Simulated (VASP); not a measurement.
# MnS with revPBE: from relaxation to properties, part 5 of 5

Aim: relax MnS, then compute properties on the relaxed cell. The start is a computed cell from the Materials Project.

VASP 6.6.1, plane waves and PAW; the level of theory is named at each step.

Still holding for the runs below: The cell holds one magnetic atom, so no antiferromagnetic order fits into it. Experiment finds antiferromagnetic order in this phase (below 150 K, arxiv:1108.4537), so this ferromagnetic run describes another state. The k-mesh is coarse for a metal.

So far, moment of the cell, from the last line of the log (μB): step 2 (relaxing cell and atoms (revPBE)) 4.67; step 5 (density of states (revPBE)) 4.74; step 6 (zone-centre phonons (revPBE)) 4.67; step 7 (electric field gradients (revPBE)) 4.67.

### 8. Band structure (revPBE), changed input

Level of this step: revPBE, spin-polarised from a ferromagnetic start; plane waves and PAW (Mn_pv, S) (VASP).

The mesh alone shows little of the dispersion and can miss band extrema, so KPOINTS_OPT adds a path through the symmetry points after the self-consistent cycle. Some settings are moved from the usual, to see what they do.

Input file INCAR:

```
SYSTEM = MnS
PREC = Accurate
ENCUT = 400
EDIFF = 1E-06
NELM = 100
ISMEAR = 0
SIGMA = 0.05
LREAL = .FALSE.
ALGO = Normal
GGA = RE
ISPIN = 2
MAGMOM = 4.242 0.093
LMAXMIX = 4
LORBIT = 11
LWAVE = .FALSE.
LCHARG = .FALSE.
AMIX = 0.2
BMIX = 1E-04
AMIX_MAG = 0.8
BMIX_MAG = 1E-04
NELMDL = 0
```

Input file POSCAR:

```
MnS
1.0
    0.0000000000      2.5857884300      2.5857884300
    2.5857884300      0.0000000000      2.5857884300
    2.5857884300      2.5857884300      0.0000000000
Mn S
1 1
Direct
    0.0000000000      0.0000000000      0.0000000000
    0.5000000000      0.5000000000      0.5000000000
```

Input file KPOINTS:

```
Automatic mesh
0
Gamma
8 8 8
0 0 0
```

Input file KPOINTS_OPT:

```
Line mode
16
Line-mode
Reciprocal
  0.00000000   0.00000000   0.00000000 GAMMA
  0.50000000   0.00000000   0.50000000 X

  0.50000000   0.00000000   0.50000000 X
  0.50000000   0.25000000   0.75000000 W

  0.50000000   0.25000000   0.75000000 W
  0.37500000   0.37500000   0.75000000 K

  0.37500000   0.37500000   0.75000000 K
  0.00000000   0.00000000   0.00000000 GAMMA

  0.00000000   0.00000000   0.00000000 GAMMA
  0.50000000   0.50000000   0.50000000 L

  0.50000000   0.50000000   0.50000000 L
  0.62500000   0.25000000   0.62500000 U

  0.62500000   0.25000000   0.62500000 U
  0.50000000   0.25000000   0.75000000 W

  0.50000000   0.25000000   0.75000000 W
  0.50000000   0.50000000   0.50000000 L

  0.50000000   0.50000000   0.50000000 L
  0.37500000   0.37500000   0.75000000 K

  0.62500000   0.25000000   0.62500000 U
  0.50000000   0.00000000   0.50000000 X
```

The projector-augmented-wave data sets are Mn_pv and S (PBE family, release 64).

Launch:

```sh
mpirun -np 1 vasp_std
```

What it wrote:

```text
[banner, memory and clock lines left out]
running    1 mpi-ranks, on    1 nodes
 distrk:  each k-point on    1 cores,    1 groups
 distr:  one band on    1 cores,    1 groups

 POSCAR found type information on POSCAR MnS
 POSCAR found :  2 types and       2 ions
 [... a notice as in an earlier step ...]

 LDA part: xc-table for (Slater+PW92), standard interpolation
 POSCAR, INCAR and KPOINTS ok, starting setup
 FFT: planning ... GRIDC
 FFT: planning ... GRID_SOFT
 FFT: planning ... GRID
 WAVECAR not read
 WARNING: random wavefunctions but no delay for mixing, default for NELMDL
 entering main loop
       N       E                     dE             d eps       ncg     rms          rms(c)
[... 5 cycles as in an earlier step ...]
DAV:   6    -0.136088652388E+02    0.10247E+01   -0.28496E+00  1934   0.203E+01    0.101E+01
DAV:   7    -0.135550807604E+02    0.53784E-01   -0.64506E-01  2251   0.800E+00    0.770E+00
DAV:   8    -0.135435532304E+02    0.11528E-01   -0.78992E-02  1796   0.350E+00    0.487E+00
DAV:   9    -0.135407662351E+02    0.27870E-02   -0.11231E-02  2063   0.141E+00    0.162E+00
DAV:  10    -0.135412311467E+02   -0.46491E-03   -0.63650E-03  1845   0.107E+00    0.190E-01
DAV:  11    -0.135409247619E+02    0.30638E-03   -0.77572E-04  2048   0.226E-01    0.129E-01
DAV:  12    -0.135408673760E+02    0.57386E-04   -0.36691E-04  1943   0.170E-01    0.935E-02
DAV:  13    -0.135408763059E+02   -0.89299E-05   -0.52155E-05  1908   0.526E-02    0.588E-02
DAV:  14    -0.135408840097E+02   -0.77038E-05   -0.10737E-05  1971   0.330E-02    0.302E-02
DAV:  15    -0.135408850220E+02   -0.10123E-05   -0.45888E-06  1585   0.151E-02    0.385E-03
DAV:  16    -0.135408848966E+02    0.12535E-06   -0.21773E-07  1031   0.422E-03
   1 F= -.13540885E+02 E0= -.13540528E+02  d E =-.713533E-03  mag=     4.6734
 Start KPOINTS_OPT (optional k-point list driver)
k-point batch [1-29\160]
       N       E                     dE             ncg
DAV:   1    -0.280986294653E+04   -0.16677E+05     1843
DAV:   2    -0.624104245795E+04   -0.34312E+04     1922
DAV:   3    -0.636447409120E+04   -0.12343E+03     2160
DAV:   4    -0.636596858396E+04   -0.14945E+01     2293
DAV:   5    -0.636600142174E+04   -0.32838E-01     2189
DAV:   6    -0.636600244993E+04   -0.10282E-02     2293
DAV:   7    -0.636600248961E+04   -0.39672E-04     2215
DAV:   8    -0.636600249110E+04   -0.14966E-05     1823
DAV:   9    -0.636600249132E+04   -0.21584E-06     1591
[...]
k-point batch [146-160\160]
       N       E                     dE             ncg
DAV:   1     0.684972995903E+04   -0.11286E+05      948
DAV:   2     0.511853724784E+04   -0.17312E+04      970
DAV:   3     0.505257186493E+04   -0.65965E+02     1215
DAV:   4     0.505181656393E+04   -0.75530E+00     1124
DAV:   5     0.505180146757E+04   -0.15096E-01     1188
DAV:   6     0.505180104266E+04   -0.42491E-03     1180
DAV:   7     0.505180102728E+04   -0.15383E-04     1159
DAV:   8     0.505180102676E+04   -0.51573E-06      919
```

The job ended after 55 s (1 MPI rank of Intel Xeon Platinum 8488C (Sapphire Rapids), shared host; peak memory 0.16 GiB).

Parts of OUTCAR (step 8):

```text
   NELECT =      19.0000    total number of electrons

 E-fermi :   7.0475

 spin component 1
 k-point     1 :       0.0000    0.0000    0.0000
  band No.  band energies     occupation
    ...
      8       3.6445      1.00000
      9       3.6445      1.00000
     10       5.0617      1.00000
     11       5.0617      1.00000
     12       5.0617      1.00000
     13       8.8910      0.00000
     14      15.5826      0.00000
     15      15.5826      0.00000

 k-point     2 :       0.1250    0.0000    0.0000
  band No.  band energies     occupation
    ...
      8       3.6362      1.00000
      9       3.6362      1.00000
     10       4.5175      1.00000
     11       5.5750      1.00000
     12       5.5750      1.00000
     13       9.8082      0.00000
     14      14.4892      0.00000
     15      15.4526      0.00000

  Total       -0.0097685     -0.0097685     -0.0097685     -0.0000000     -0.0000000     -0.0000000
  in kB       -0.4526147     -0.4526147     -0.4526147     -0.0000000     -0.0000000     -0.0000000
  external PRESSURE =      -0.4526147 kB  Pullay stress =       0.0000000 kB

 POSITION                                       TOTAL-FORCE (eV/Angst)
 -----------------------------------------------------------------------------------
      0.00000      0.00000      0.00000        -0.000000      0.000000      0.000000
      2.58579      2.58579      2.58579         0.000000     -0.000000     -0.000000
 -----------------------------------------------------------------------------------
    total drift:                                0.000000     -0.000000     -0.000000

  FREE ENERGIE OF THE ION-ELECTRON SYSTEM (eV)
  ---------------------------------------------------
  free  energy   TOTEN  =       -13.5408848966 eV

  energy  without entropy=      -13.5401713633  energy(sigma->0) =      -13.54052813

[... 10 parts as in an earlier step ...]

[... 13 further parts left out ...]
```

The log speaks of NELMDL: with random orbitals VASP wants a delay before mixing. AMIX, BMIX, AMIX_MAG, BMIX_MAG and NELMDL act on the way to self-consistency or on speed; a fully converged result doesn't depend on them, though slow mixing can meet EDIFF with the stress still off.

Numbers from this step:

```yaml
fermi_energy: 7.048 eV
pressure: -0.04526 GPa
moment_of_the_cell_from_the_last_line_of_the_log: 4.673 μB
```

Spin up. The electronic bands at the labelled points (eV, zero at the Fermi level; # counts the bands kept):

```tsv
point	#5	#6	#7	#8	#9
Γ	-3.40	-1.99	-1.99	-1.99	1.84
0.53 of the way	-3.26	-2.12	-2.12	-1.65	3.40
X	-3.14	-2.82	-2.82	-2.31	0.84
0.53 of the way	-2.82	-2.77	-2.59	-2.20	2.26
W	-2.76	-2.76	-2.51	-2.14	4.16
0.53 of the way	-2.88	-2.66	-2.34	-1.83	3.21
K	-2.90	-2.63	-2.30	-1.49	2.51
0.53 of the way	-3.08	-2.39	-1.96	0.02	4.50
Γ	-3.40	-1.99	-1.99	-1.99	1.84
0.47 of the way	-3.26	-2.73	-0.74	-0.74	3.60
L	-2.96	-2.57	0.36	0.36	2.78
0.53 of the way	-2.95	-2.63	-1.27	-0.43	3.55
U	-2.90	-2.63	-2.30	-1.49	2.51
0.47 of the way	-2.88	-2.66	-2.34	-1.83	3.21
W	-2.76	-2.76	-2.51	-2.14	4.16
0.47 of the way	-2.97	-2.65	-1.45	-0.88	4.37
L	-2.96	-2.57	0.36	0.36	2.78
0.47 of the way	-2.95	-2.62	-1.02	-0.28	3.64
K	-2.90	-2.63	-2.30	-1.49	2.51
jump to U	-2.90	-2.63	-2.30	-1.49	2.51
0.53 of the way	-2.84	-2.78	-2.53	-2.29	1.37
X	-3.14	-2.82	-2.82	-2.31	0.84
```

Of the projections kept (Mn, S), the largest for each band there; the rest of the weight can lie on other orbitals:

```tsv
point	#5	#6	#7	#8	#9
Γ	Mn 1.00	S 0.95	S 0.95	S 0.95	S 0.54
X	Mn 1.00	Mn 1.00	Mn 1.00	Mn 0.96	Mn 0.89
W	Mn 0.90	Mn 0.90	Mn 0.96	Mn 0.91	Mn 0.58
K	Mn 1.00	Mn 0.96	Mn 0.94	Mn 0.70	Mn 0.79
Γ	Mn 1.00	S 0.95	S 0.95	S 0.95	S 0.54
L	Mn 1.00	Mn 0.96	Mn 0.56	Mn 0.56	Mn 0.54
```

The electronic bands as a text plot (rows in eV):

```
    4.4 |   *               ***                   ****
    3.9 |            **    *   *            *    *    *
    3.4 |  * *         *  *          ***   * *         * ***
    2.9 | *   *     *   **      *   *   ***   * *       *   **
    2.4 |                          *           *
    1.9 |*         *             **                           *
    1.4 |      *                                               *
    0.9 |       ***                                             *
    0.4 |                   **          ***            ***
   -0.1 |                  *  *        *   **         ** **
   -0.6 |                 *    *      *      *       **   **
   -1.1 |                *      *    *      * *      *     **
   -1.6 |  ****         *          **        * **  **        *
   -2.1 |***************** *********          ** ****       *****
   -2.6 |      *****************    *****************************
   -3.1 |    ******** **********     ************* **************
   -3.6 |***** ****           *******                          **
   -4.1 | *  ******           ***   **                         **
   -4.6 |  *       *    **   ***     ***      ***            ***
   -5.0 |   *       ****  *****         ******   ************
   -5.5 |    *       ******           *      ********       ***
   -6.0 |     *******   ***  *                **   **        ****
   -6.5 |                  **          *     *       *     **
   -7.0 |                               *****         *****
         Γ       X    W  K        Γ      L     U  W     L   K|U X
```

Spin down. Electronic bands along the path, in eV, zero at the Fermi level; # counts the bands kept:

```tsv
point	#1	#2	#3	#4	#5	#6	#7
Γ	-1.78	-1.78	-1.78	0.26	0.26	0.26	0.30
0.53 of the way	-4.84	-2.89	-2.89	-0.41	0.55	1.42	1.42
X	-5.76	-3.33	-3.33	-0.90	0.75	1.52	1.52
0.53 of the way	-5.52	-4.07	-3.92	-0.01	1.04	1.42	1.52
W	-4.94	-4.94	-4.31	0.97	0.97	1.20	1.48
0.53 of the way	-5.26	-4.88	-3.83	0.46	1.29	1.38	1.52
K	-5.35	-4.94	-3.51	0.22	1.38	1.49	1.52
0.53 of the way	-4.74	-3.29	-3.08	0.67	0.79	1.04	1.26
Γ	-1.78	-1.78	-1.78	0.26	0.26	0.26	0.30
0.47 of the way	-4.36	-2.80	-2.80	0.66	0.66	0.71	1.73
L	-6.57	-3.51	-3.51	1.26	1.26	1.46	3.20
0.53 of the way	-6.09	-4.24	-3.53	0.91	1.28	1.35	2.06
U	-5.35	-4.94	-3.51	0.22	1.38	1.49	1.52
0.47 of the way	-5.26	-4.88	-3.83	0.46	1.29	1.38	1.52
W	-4.94	-4.94	-4.31	0.97	0.97	1.20	1.48
0.47 of the way	-5.94	-4.35	-3.65	1.00	1.07	1.41	1.98
L	-6.57	-3.51	-3.51	1.26	1.26	1.46	3.20
0.47 of the way	-6.20	-4.09	-3.53	0.99	1.27	1.36	2.19
K	-5.35	-4.94	-3.51	0.22	1.38	1.49	1.52
jump to U	-5.35	-4.94	-3.51	0.22	1.38	1.49	1.52
0.53 of the way	-5.67	-3.89	-3.39	-0.52	0.96	1.49	1.52
X	-5.76	-3.33	-3.33	-0.90	0.75	1.52	1.52
```

Of the projections kept (Mn, S), the largest for each band there; the rest of the weight can lie on other orbitals:

```tsv
point	#1	#2	#3	#4	#5	#6	#7
Γ	S 0.96	S 0.96	S 0.96	Mn 1.00	Mn 1.00	Mn 1.00	Mn 1.00
X	S 0.84	S 0.91	S 0.91	Mn 1.00	Mn 1.00	Mn 1.00	Mn 1.00
W	S 0.81	S 0.81	S 0.70	Mn 0.95	Mn 0.95	Mn 1.00	Mn 0.97
K	S 0.82	S 0.73	S 0.76	Mn 0.95	Mn 1.00	Mn 0.98	Mn 0.98
Γ	S 0.96	S 0.96	S 0.96	Mn 1.00	Mn 1.00	Mn 1.00	Mn 1.00
L	S 0.68	S 0.63	S 0.63	Mn 1.00	Mn 1.00	Mn 0.97	Mn 0.79
```

The electronic bands as a text plot (rows in eV, shown from -6.6 to 2.5 only):

```
    2.3 |        *        *   *             **       **   **
    1.9 |     ***        *     *      *      **     *      ***
    1.5 |   ******************       *   ************************
    1.2 |  **       **** ****** *      ******** ***  ******** *
    0.8 | **   ***** **   * *****   ****     *   ****      **  **
    0.4 |******     *  ***    ********        ***            *
    0.0 | **                                                  *
   -0.3 |   ***    *                                           *
   -0.7 |      ****                                             *
   -1.1 |
   -1.5 |
   -1.9 |*                       ***
   -2.2 | **                    *  **
   -2.6 | * *                  *     *
   -3.0 |    **               * *   * *
   -3.4 |  *   ****      * ***         *********      ***********
   -3.7 |          *   ** *  * *     *     *    *   **** **    *
   -4.1 |   *       ***     *               *    * * *     *
   -4.5 |           *      *  *              *    * *         *
   -4.9 |    *       **** *           *       ******        **
   -5.2 |     *     ** ***   *                **** *         *
   -5.6 |      *****      ***          *            *       * ***
   -6.0 |                                    *       *     *
   -6.4 |                               *****         *****
         Γ       X    W  K        Γ      L     U  W     L   K|U X
```

Against the sound run “Band structure (revPBE)”, the energy at zero smearing moves by +0.0 meV an atom, the pressure by +0.01 GPa and the Fermi level by +0.00 eV.

### 9. Results

```json
{
  "relaxed volume": "17.29 Å³/atom",
  "relaxed conventional cell a, b, c": "5.172, 5.172, 5.172 Å",
  "space group after relaxing, within 0.02 Å (lengths above averaged to it)": "Fm-3m (No. 225)",
  "moment of the cell (8×8×8 mesh)": "4.67 μB",
  "largest site moment (8×8×8 mesh)": "4.24 μB on Mn1",
  "band gap": "none, a metal",
  "DOS at the Fermi level": "0.938 states/eV/cell",
  "highest zone-centre mode": "202 cm⁻¹",
  "largest field gradient Vzz": "zero within the noise on all sites"
}
```

**Reading.** With revPBE, MnS relaxes to 17.29 Å³/atom in space group Fm-3m, comes out as a metal and keeps moments of up to 4.24 μB (8×8×8 mesh). Band structure (revPBE), spin down: Of the bands kept, 1 crosses the Fermi level on this path. Zone-centre phonons (revPBE): The highest mode in this list at Γ, 202.0 cm⁻¹, has its largest share on S (63 % of the kinetic energy). Band structure (revPBE), changed input, spin up: Of the bands kept, 2 cross the Fermi level on this path. Band structure (revPBE), changed input, spin down: Of the bands kept, 1 crosses the Fermi level on this path. The k-sampling is coarse for a metal, so the Fermi level, moments, pressures and the shape of the cell carry errors. Only the typed magnetic starts were tried, so the magnetic ground state may differ and with it the other results. Modes at Γ alone can't show that the crystal is stable at other wave vectors. No search among competing phases was made, and a listed structure need not be the one stable at ambient conditions. All values are for a static lattice at zero temperature.

[Lines on the potential files, build, host, timing and source positions are cut from VASP's logs without a mark.]

[Logs are printed without paths, hosts, clocks, repeated set-up lines and the standing remarks that a program may print on its own settings, such as how far it seeks lower states.]

[Hosts, paths, dates, database ids (printed as entryN), source tags and the programs' standing remarks are cut or masked in the printed files.]

[A measured line is paired with the nearest computed mode of its activity, which favours agreement.]

[In band tables of VASP the shares of atoms and orbitals are scaled to a sum of 1 inside the atoms' spheres.]
